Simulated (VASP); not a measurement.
# Gap, carriers and strain in NaCl, part 2 of 6

The runs below take NaCl at its given cell and follow the band edges through several levels. The start is a computed cell from the Materials Project.

VASP 6.6.1, plane waves and PAW; the level of theory is named at each step.

So far, least gap on mesh and path (eV): step 3 (bands on a dense mesh) 3.83.

### 4. Effective masses

Level of this step: PBEsol; plane waves and PAW (Na_pv, Cl) (VASP).

Masses follow from the curvature at each edge; two step lengths test the parabola and the numerical noise.

File INCAR:

```
SYSTEM = NaCl
PREC = Accurate
ENCUT = 400
EDIFF = 1E-08
NELM = 100
ISMEAR = 0
SIGMA = 0.02
LREAL = .FALSE.
ALGO = Normal
GGA = PS
NBANDS = 13
LORBIT = 11
LWAVE = .FALSE.
LCHARG = .FALSE.
KPAR = 4
```

File POSCAR:

```
NaCl
1.0
    3.5021900000      0.0000000000      0.0000000000
    0.0000000000      3.5021900000      0.0000000000
    0.0000000000      0.0000000000      3.5021900000
Na Cl
1 1
Direct
    0.0000000000      0.0000000000      0.0000000000
    0.5000000000      0.5000000000      0.5000000000
```

File KPOINTS:

```
Automatic mesh
0
Gamma
8 8 8
0 0 0
```

File KPOINTS_OPT:

```
points round the band edges
26
Reciprocal
  0.5000000000   0.5000000000   0.0000000000 1
  0.0000000000   0.0000000000   0.0000000000 1
  0.4955408732   0.5000000000   0.0000000000 1
  0.5044591268   0.5000000000   0.0000000000 1
  0.5000000000   0.4955408732   0.0000000000 1
  0.5000000000   0.5044591268   0.0000000000 1
  0.5000000000   0.5000000000  -0.0044591268 1
  0.5000000000   0.5000000000   0.0044591268 1
  0.4832782745   0.5000000000   0.0000000000 1
  0.5167217255   0.5000000000   0.0000000000 1
  0.5000000000   0.4832782745   0.0000000000 1
  0.5000000000   0.5167217255   0.0000000000 1
  0.5000000000   0.5000000000  -0.0167217255 1
  0.5000000000   0.5000000000   0.0167217255 1
 -0.0044591268   0.0000000000   0.0000000000 1
  0.0044591268   0.0000000000   0.0000000000 1
  0.0000000000  -0.0044591268   0.0000000000 1
  0.0000000000   0.0044591268   0.0000000000 1
  0.0000000000   0.0000000000  -0.0044591268 1
  0.0000000000   0.0000000000   0.0044591268 1
 -0.0167217255   0.0000000000   0.0000000000 1
  0.0167217255   0.0000000000   0.0000000000 1
  0.0000000000  -0.0167217255   0.0000000000 1
  0.0000000000   0.0167217255   0.0000000000 1
  0.0000000000   0.0000000000  -0.0167217255 1
  0.0000000000   0.0000000000   0.0167217255 1
```

Potentials, in the order of the species: Na_pv and Cl (PBE family, release 64).

The run is started by

```bash
> mpirun -np 4 vasp_std
```

The program printed:

```text
[... set-up lines as in an earlier step ...]
 entering main loop
       N       E                     dE             d eps       ncg     rms          rms(c)
[... 11 cycles as in an earlier step ...]
DAV:  12    -0.672291864332E+01   -0.70652E-07   -0.90919E-07  1020   0.678E-03    0.507E-03
DAV:  13    -0.672291883101E+01   -0.18769E-06   -0.68062E-08  1070   0.176E-03    0.166E-04
DAV:  14    -0.672291881920E+01    0.11805E-07   -0.22326E-09   625   0.615E-04    0.561E-05
DAV:  15    -0.672291881853E+01    0.67462E-09   -0.17243E-10   555   0.146E-04
   1 F= -.67229188E+01 E0= -.67229188E+01  d E =-.111850E-16
 Start KPOINTS_OPT (optional k-point list driver)
k-point batch [1-26\26]
       N       E                     dE             ncg
DAV:   1    -0.167042385446E+04   -0.83758E+04      692
DAV:   2    -0.375248715658E+04   -0.20821E+04      731
DAV:   3    -0.391525716632E+04   -0.16277E+03      831
DAV:   4    -0.391767778571E+04   -0.24206E+01      741
DAV:   5    -0.391773278747E+04   -0.55002E-01      831
DAV:   6    -0.391773477087E+04   -0.19834E-02      764
DAV:   7    -0.391773485630E+04   -0.85428E-04      865
DAV:   8    -0.391773485981E+04   -0.35126E-05      776
DAV:   9    -0.391773485997E+04   -0.16124E-06      772
DAV:  10    -0.391773485998E+04   -0.82505E-08      509
```

The job ended after 4.2 s (4 MPI ranks of AMD EPYC 9R14 (Zen 4), shared host; peak memory 0.47 GiB; 14 s of CPU time).

From OUTCAR (step 4):

```text
The static configuration has the point symmetry O_h .

 Found     35 irreducible k-points:

   NELECT =      14.0000    total number of electrons

 E-fermi :   0.4802

 k-point     1 :       0.0000    0.0000    0.0000
  band No.  band energies     occupation
    ...
      3     -21.5097      2.00000
      4     -13.0001      2.00000
      5      -0.1286      2.00000
      6      -0.1286      2.00000
      7      -0.1286      2.00000
      8       4.2060      0.00000
      9       8.7802      0.00000
     10       8.7802      0.00000
     11      15.9540      0.00000
     12      15.9540      0.00000
    ...

 k-point     2 :       0.1250    0.0000    0.0000
  band No.  band energies     occupation
    ...
      3     -21.5094      2.00000
      4     -12.9501      2.00000
      5      -0.6344      2.00000
      6      -0.0952      2.00000
      7      -0.0952      2.00000
      8       4.6606      0.00000
      9       8.9526      0.00000
     10       9.1167      0.00000
     11      14.6473      0.00000
     12      14.6473      0.00000
    ...

  Total       -0.3762892     -0.3762892     -0.3762892     -0.0000000     -0.0000000      0.0000000
  in kB      -14.0350261    -14.0350261    -14.0350261     -0.0000000     -0.0000000      0.0000000
  external PRESSURE =     -14.0350261 kB  Pullay stress =       0.0000000 kB

  FREE ENERGIE OF THE ION-ELECTRON SYSTEM (eV)
  ---------------------------------------------------
  free  energy   TOTEN  =        -6.7229188185 eV

  energy  without entropy=       -6.7229188185  energy(sigma->0) =       -6.72291882

[... 10 parts as in an earlier step ...]

[... 5 further parts left out ...]
```

Numbers from this step:

* electronic steps: 15
* bands: 13
* irreducible k points: 35
* Fermi energy: 0.4802 eV
* pressure: -1.404 GPa

Central differences; holes have negative curvature. Effective masses along the Cartesian axes:

```tsv
edge	band from the gap	direction	step (Å⁻¹)	mass (electron masses)
VBM	-1	x	0.008	-4.491
VBM	-1	y	0.008	-4.491
VBM	-1	z	0.008	-0.5218
VBM	-1	x	0.03	-4.493
VBM	-1	y	0.03	-4.493
VBM	-1	z	0.03	-0.5224
CBM	1	x	0.008	0.3603
CBM	1	y	0.008	0.3603
CBM	1	z	0.008	0.3603
CBM	1	x	0.03	0.3615
CBM	1	y	0.03	0.3615
CBM	1	z	0.03	0.3615
```

The run ends at a pressure of -1.40 GPa.

### 5. Bands with spin-orbit coupling

This step: PBEsol, spin-orbit coupling; plane waves and PAW (Na_pv, Cl) (VASP 6.6.1).

Spin-orbit coupling can split and shift the band edges, more so for heavy elements, so the bands are solved again with spinors.

File INCAR:

```
SYSTEM = NaCl
PREC = Accurate
ENCUT = 400
EDIFF = 1E-06
NELM = 100
ISMEAR = 0
SIGMA = 0.02
LREAL = .FALSE.
ALGO = Normal
GGA = PS
LNONCOLLINEAR = .TRUE.
MAGMOM = 0 0 0 0 0 0
NBANDS = 26
GGA_COMPAT = .FALSE.
LASPH = .TRUE.
LSORBIT = .TRUE.
LORBIT = 11
LWAVE = .FALSE.
LCHARG = .FALSE.
KPAR = 4
ISIF = 2
```

POSCAR is that of step 4.

KPOINTS is that of step 4.

File KPOINTS_OPT:

```
Line mode
16
Line-mode
Reciprocal
  0.00000000   0.00000000   0.00000000 GAMMA
  0.00000000   0.50000000   0.00000000 X

  0.00000000   0.50000000   0.00000000 X
  0.50000000   0.50000000   0.00000000 M

  0.50000000   0.50000000   0.00000000 M
  0.00000000   0.00000000   0.00000000 GAMMA

  0.00000000   0.00000000   0.00000000 GAMMA
  0.50000000   0.50000000   0.50000000 R

  0.50000000   0.50000000   0.50000000 R
  0.00000000   0.50000000   0.00000000 X

  0.50000000   0.50000000   0.00000000 M
  0.50000000   0.50000000   0.50000000 R
```

The run is started by

```bash
> mpirun -np 4 vasp_ncl
```

The program printed:

```text
[... set-up lines as in an earlier step ...]
 entering main loop
       N       E                     dE             d eps       ncg     rms          rms(c)
DAV:   1     0.118858607490E+03    0.11886E+03   -0.58152E+03  1892   0.934E+02
DAV:   2     0.503121392813E+01   -0.11383E+03   -0.10532E+03  1942   0.281E+02
DAV:   3    -0.664442182248E+01   -0.11676E+02   -0.11539E+02  2246   0.948E+01
DAV:   4    -0.693248532341E+01   -0.28806E+00   -0.28748E+00  2088   0.161E+01
DAV:   5    -0.693944371556E+01   -0.69584E-02   -0.69559E-02  2248   0.249E+00    0.212E+00
DAV:   6    -0.675159992677E+01    0.18784E+00   -0.24869E-01  2302   0.383E+00    0.143E+00
DAV:   7    -0.672584850918E+01    0.25751E-01   -0.73469E-02  2422   0.193E+00    0.961E-01
DAV:   8    -0.672477300468E+01    0.10755E-02   -0.75413E-03  2020   0.878E-01    0.433E-01
DAV:   9    -0.672473847209E+01    0.34533E-04   -0.26145E-04  2516   0.147E-01    0.184E-01
DAV:  10    -0.672474100903E+01   -0.25369E-05   -0.10505E-05  2178   0.302E-02    0.183E-01
DAV:  11    -0.672475956411E+01   -0.18555E-04   -0.11314E-05  2266   0.369E-02    0.235E-01
DAV:  12    -0.672482209946E+01   -0.62535E-04   -0.69705E-04  2116   0.236E-01    0.211E-01
DAV:  13    -0.672477456811E+01    0.47531E-04   -0.54159E-05  2186   0.873E-02    0.127E-01
DAV:  14    -0.672476340588E+01    0.11162E-04   -0.10699E-05  2258   0.315E-02    0.821E-02
DAV:  15    -0.672475661906E+01    0.67868E-05   -0.10315E-05  2266   0.366E-02    0.296E-02
DAV:  16    -0.672475527920E+01    0.13399E-05   -0.34326E-06  2260   0.203E-02    0.235E-03
DAV:  17    -0.672475520123E+01    0.77970E-07   -0.94499E-08  1006   0.361E-03
   1 F= -.67247552E+01 E0= -.67247552E+01  d E =-.250643E-11  mag=    -0.0000     0.0000    -0.0000
 Start KPOINTS_OPT (optional k-point list driver)
k-point batch [1-35\96]
       N       E                     dE             ncg
DAV:   1    -0.124081609035E+04   -0.10267E+05     1900
DAV:   2    -0.515943755144E+04   -0.39186E+04     1986
DAV:   3    -0.556017000006E+04   -0.40073E+03     2224
DAV:   4    -0.556982271878E+04   -0.96527E+01     2120
DAV:   5    -0.557003895348E+04   -0.21623E+00     2118
DAV:   6    -0.557004701800E+04   -0.80645E-02     2078
DAV:   7    -0.557004741765E+04   -0.39965E-03     2340
DAV:   8    -0.557004743233E+04   -0.14680E-04     1996
DAV:   9    -0.557004743297E+04   -0.63723E-06     1426
[...]
k-point batch [71-96\96]
       N       E                     dE             ncg
DAV:   1     0.371557424452E+04   -0.12968E+05     1440
DAV:   2     0.916120599793E+03   -0.27995E+04     1512
DAV:   3     0.647809174882E+03   -0.26831E+03     1636
DAV:   4     0.641547466539E+03   -0.62617E+01     1578
DAV:   5     0.641404041294E+03   -0.14343E+00     1664
DAV:   6     0.641398813447E+03   -0.52278E-02     1708
DAV:   7     0.641398574328E+03   -0.23912E-03     1704
DAV:   8     0.641398563039E+03   -0.11289E-04     1630
DAV:   9     0.641398562553E+03   -0.48562E-06     1174
```

The job ended after 29 s (4 MPI ranks; peak memory 0.85 GiB; 1.8 min of CPU time).

From OUTCAR (step 5):

```text
   k-points           NKPTS =     35   k-points in BZ     NKDIM =     35   number of bands    NBANDS=     26

   NELECT =      14.0000    total number of electrons

 E-fermi :   0.4552

 k-point     1 :       0.0000    0.0000    0.0000
  band No.  band energies     occupation
    ...
     10      -0.2127      1.00000
     11      -0.0869      1.00000
     12      -0.0869      1.00000
     13      -0.0869      1.00000
     14      -0.0869      1.00000
     15       4.2060      0.00000
     16       4.2060      0.00000
     17       8.7802      0.00000
     18       8.7802      0.00000
     19       8.7802      0.00000
    ...

  Total       -0.3727490     -0.3727490     -0.3727490      0.0000000     -0.0000000      0.0000000
  in kB      -13.9029802    -13.9029802    -13.9029802      0.0000000     -0.0000000      0.0000000
  external PRESSURE =     -13.9029802 kB  Pullay stress =       0.0000000 kB

  FREE ENERGIE OF THE ION-ELECTRON SYSTEM (eV)
  ---------------------------------------------------
  free  energy   TOTEN  =        -6.7247552012 eV

  energy  without entropy=       -6.7247552012  energy(sigma->0) =       -6.72475520

 Spin-Orbit-Coupling matrix elements
 Ion:    1  E_soc:     -0.0007311
 Ion:    2  E_soc:     -0.0029168

 magnetization (x)
# of ion       s       p       d       tot
------------------------------------------
    1        0.000   0.000   0.000   0.000
    2       -0.000   0.000   0.000  -0.000
--------------------------------------------------
tot         -0.000   0.000   0.000  -0.000

 magnetization (y)
# of ion       s       p       d       tot
------------------------------------------
    1        0.000   0.000   0.000   0.000
    2        0.000   0.000   0.000   0.000
--------------------------------------------------
tot          0.000   0.000   0.000   0.000

 magnetization (z)
# of ion       s       p       d       tot
------------------------------------------
    1        0.000   0.000   0.000   0.000
    2       -0.000   0.000   0.000   0.000
--------------------------------------------------
tot         -0.000   0.000   0.000   0.000

[... 9 parts as in an earlier step ...]

[... 8 further parts left out ...]
```

LASPH is switched on together with spin-orbit coupling, so the change from the scalar run holds both.

This step gave:

```yaml
electronic_steps: 17
bands: 26
free_energy_toten: -6.725 eV
fermi_energy: 0.4552 eV
pressure: -1.390 GPa
least_direct_gap_on_mesh_and_path: 4.293 eV
```

The spin moment in the PAW sphere vanishes on all atoms.

On-site spin-orbit energy by atom:

```tsv
atom	on-site spin-orbit energy (eV)
Na1	-0.0007
Cl2	-0.0029
```

The electronic bands at the labelled points (eV, zero at the valence-band top; v1 is the highest filled band, c1 the lowest empty one):

```tsv
point	v4	v3	v2	v1	c1	c2	c3	c4
Γ	-0.46	-0.46	-0.46	-0.46	3.83	3.83	8.41	8.41
0.47 of the way	-0.44	-0.44	-0.36	-0.36	5.07	5.07	9.00	9.00
X	-0.31	-0.31	-0.22	-0.22	6.74	6.74	8.49	8.49
0.47 of the way	-1.31	-1.31	-0.15	-0.15	6.99	6.99	7.96	7.96
M	-2.28	-2.28	0.00	0.00	5.42	5.42	9.73	9.73
0.47 of the way	-1.62	-1.62	-0.24	-0.24	6.42	6.42	8.49	8.49
Γ	-0.46	-0.46	-0.46	-0.46	3.83	3.83	8.41	8.41
0.47 of the way	-1.32	-1.32	-1.25	-1.25	6.74	6.74	9.39	9.39
R	-1.85	-1.85	-1.85	-1.85	6.96	6.96	6.97	6.97
0.53 of the way	-1.23	-1.23	-1.07	-1.07	7.01	7.01	8.44	8.44
X	-0.31	-0.31	-0.22	-0.22	6.74	6.74	8.49	8.49
jump to M	-2.28	-2.28	0.00	0.00	5.42	5.42	9.73	9.73
0.53 of the way	-2.05	-2.05	-1.13	-1.13	6.13	6.13	8.15	8.15
R	-1.85	-1.85	-1.85	-1.85	6.96	6.96	6.97	6.97
```

Of the projections kept (Na, Cl), the largest for each band there; the rest of the weight can lie on other orbitals:

```tsv
point	v4	v3	v2	v1	c1	c2	c3	c4
Γ	Cl 0.99	Cl 0.99	Cl 0.99	Cl 0.99	Na 0.58	Na 0.58	-	-
X	Cl 1.00	Cl 1.00	Cl 1.00	Cl 1.00	Na 0.51	Na 0.51	Cl 0.55	Cl 0.55
M	Cl 0.97	Cl 0.97	Cl 1.00	Cl 1.00	Na 1.00	Na 1.00	Cl 1.00	Cl 1.00
Γ	Cl 0.99	Cl 0.99	Cl 0.99	Cl 0.99	Na 0.58	Na 0.58	-	-
R	Cl 1.00	Cl 1.00	Cl 1.00	Cl 1.00	Na 1.00	Na 1.00	Na 1.00	Na 1.00
X	Cl 1.00	Cl 1.00	Cl 1.00	Cl 1.00	Na 0.51	Na 0.51	Cl 0.55	Cl 0.55
```

### 6. Effective masses with spin-orbit coupling

The masses are taken again with the coupling, at the edges of the step before.

INCAR: that of step 5 with these lines changed.

```diff
@@ -3,3 +3,3 @@
 ENCUT = 400
-EDIFF = 1E-06
+EDIFF = 1E-08
 NELM = 100
@@ -20,2 +20 @@
 KPAR = 4
-ISIF = 2
```

POSCAR is that of step 5.

KPOINTS is that of step 5.

File KPOINTS_OPT:

```
points round the band edges
26
Reciprocal
  0.5000000000   0.5000000000   0.0000000000 1
  0.0000000000   0.0000000000   0.0000000000 1
  0.4955408732   0.5000000000   0.0000000000 1
  0.5044591268   0.5000000000   0.0000000000 1
  0.5000000000   0.4955408732   0.0000000000 1
  0.5000000000   0.5044591268   0.0000000000 1
  0.5000000000   0.5000000000  -0.0044591268 1
  0.5000000000   0.5000000000   0.0044591268 1
  0.4832782745   0.5000000000   0.0000000000 1
  0.5167217255   0.5000000000   0.0000000000 1
  0.5000000000   0.4832782745   0.0000000000 1
  0.5000000000   0.5167217255   0.0000000000 1
  0.5000000000   0.5000000000  -0.0167217255 1
  0.5000000000   0.5000000000   0.0167217255 1
 -0.0044591268   0.0000000000   0.0000000000 1
  0.0044591268   0.0000000000   0.0000000000 1
  0.0000000000  -0.0044591268   0.0000000000 1
  0.0000000000   0.0044591268   0.0000000000 1
  0.0000000000   0.0000000000  -0.0044591268 1
  0.0000000000   0.0000000000   0.0044591268 1
 -0.0167217255   0.0000000000   0.0000000000 1
  0.0167217255   0.0000000000   0.0000000000 1
  0.0000000000  -0.0167217255   0.0000000000 1
  0.0000000000   0.0167217255   0.0000000000 1
  0.0000000000   0.0000000000  -0.0167217255 1
  0.0000000000   0.0000000000   0.0167217255 1
```

The run is started by

```bash
> mpirun -np 4 vasp_ncl
```

The program printed:

```text
[... set-up lines as in an earlier step ...]
 entering main loop
       N       E                     dE             d eps       ncg     rms          rms(c)
[... 15 cycles as in an earlier step ...]
DAV:  16    -0.672475527920E+01    0.13399E-05   -0.34326E-06  2264   0.203E-02    0.235E-03
DAV:  17    -0.672475520321E+01    0.75990E-07   -0.11435E-07  2520   0.361E-03    0.202E-03
DAV:  18    -0.672475524094E+01   -0.37734E-07   -0.40889E-08  2208   0.225E-03    0.119E-03
DAV:  19    -0.672475521892E+01    0.22028E-07   -0.38964E-09  1040   0.751E-04    0.155E-04
DAV:  20    -0.672475521377E+01    0.51496E-08   -0.86010E-10  1018   0.283E-04
   1 F= -.67247552E+01 E0= -.67247552E+01  d E =-.248650E-11  mag=     0.0000    -0.0000     0.0000
 Start KPOINTS_OPT (optional k-point list driver)
k-point batch [1-26\26]
       N       E                     dE             ncg
DAV:   1    -0.939759846858E+03   -0.69615E+04     1408
DAV:   2    -0.379676504532E+04   -0.28570E+04     1468
DAV:   3    -0.409201452880E+04   -0.29525E+03     1582
DAV:   4    -0.409885640751E+04   -0.68419E+01     1472
DAV:   5    -0.409901468268E+04   -0.15828E+00     1638
DAV:   6    -0.409902070549E+04   -0.60228E-02     1540
DAV:   7    -0.409902100477E+04   -0.29928E-03     1754
DAV:   8    -0.409902101876E+04   -0.13992E-04     1606
DAV:   9    -0.409902101959E+04   -0.83258E-06     1710
DAV:  10    -0.409902101962E+04   -0.29833E-07     1482
DAV:  11    -0.409902101962E+04   -0.31387E-08     1066
```

The job ended after 24 s (4 MPI ranks; peak memory 0.89 GiB).

Parts of OUTCAR (step 6):

```text
   NELECT =      14.0000    total number of electrons

 E-fermi :   0.4552

 k-point     1 :       0.0000    0.0000    0.0000
  band No.  band energies     occupation
    ...
     10      -0.2126      1.00000
     11      -0.0869      1.00000
     12      -0.0869      1.00000
     13      -0.0869      1.00000
     14      -0.0869      1.00000
     15       4.2060      0.00000
     16       4.2060      0.00000
     17       8.7802      0.00000
     18       8.7802      0.00000
     19       8.7802      0.00000
    ...

  Total       -0.3755991     -0.3755991     -0.3755991     -0.0000000      0.0000000     -0.0000000
  in kB      -14.0092858    -14.0092858    -14.0092858     -0.0000000      0.0000000     -0.0000000
  external PRESSURE =     -14.0092858 kB  Pullay stress =       0.0000000 kB

  FREE ENERGIE OF THE ION-ELECTRON SYSTEM (eV)
  ---------------------------------------------------
  free  energy   TOTEN  =        -6.7247552138 eV

  energy  without entropy=       -6.7247552138  energy(sigma->0) =       -6.72475521

 magnetization (x)
# of ion       s       p       d       tot
------------------------------------------
    1        0.000   0.000   0.000   0.000
    2        0.000   0.000   0.000   0.000
--------------------------------------------------
tot          0.000   0.000   0.000   0.000

 magnetization (y)
# of ion       s       p       d       tot
------------------------------------------
    1       -0.000   0.000   0.000  -0.000
    2       -0.000   0.000   0.000  -0.000
--------------------------------------------------
tot         -0.000   0.000   0.000  -0.000

 magnetization (z)
# of ion       s       p       d       tot
------------------------------------------
    1       -0.000   0.000   0.000   0.000
    2        0.000   0.000   0.000   0.000
--------------------------------------------------
tot         -0.000   0.000   0.000   0.000

[... 11 parts as in an earlier step ...]

[... 8 further parts left out ...]
```

Numbers from this step:

* electronic steps: 20
* pressure: -1.401 GPa

The spin moment in the PAW sphere vanishes on all atoms.

On-site spin-orbit energy by atom:

```tsv
atom	on-site spin-orbit energy (eV)
Na1	-0.0007
Cl2	-0.0029
```

Central differences; holes have negative curvature. Effective masses along the Cartesian axes:

```tsv
edge	band from the gap	direction	step (Å⁻¹)	mass (electron masses)
VBM	-1	x	0.008	-4.494
VBM	-2	x	0.008	-4.494
VBM	-1	y	0.008	-4.494
VBM	-2	y	0.008	-4.494
VBM	-1	z	0.008	-0.522
VBM	-2	z	0.008	-0.522
VBM	-1	x	0.03	-4.497
VBM	-2	x	0.03	-4.497
VBM	-1	y	0.03	-4.497
VBM	-2	y	0.03	-4.497
VBM	-1	z	0.03	-0.5227
VBM	-2	z	0.03	-0.5227
CBM	1	x	0.008	0.3603
CBM	2	x	0.008	0.3603
CBM	1	y	0.008	0.3603
CBM	2	y	0.008	0.3603
CBM	1	z	0.008	0.3603
CBM	2	z	0.008	0.3603
CBM	1	x	0.03	0.3615
CBM	2	x	0.03	0.3615
CBM	1	y	0.03	0.3615
CBM	2	y	0.03	0.3615
CBM	1	z	0.03	0.3615
CBM	2	z	0.03	0.3615
```

(Continued in part 3 of 6.)

[Lines on the potential files, build, host, timing and source positions are cut from VASP's logs without a mark.]

[Logs are printed without paths, hosts, clocks, repeated set-up lines and the standing remarks that a program may print on its own settings, such as how far it seeks lower states.]

[Hosts, paths, dates, database ids (printed as entryN), source tags and the programs' standing remarks are cut or masked in the printed files.]

[In band tables of VASP the shares of atoms and orbitals are scaled to a sum of 1 inside the atoms' spheres.]
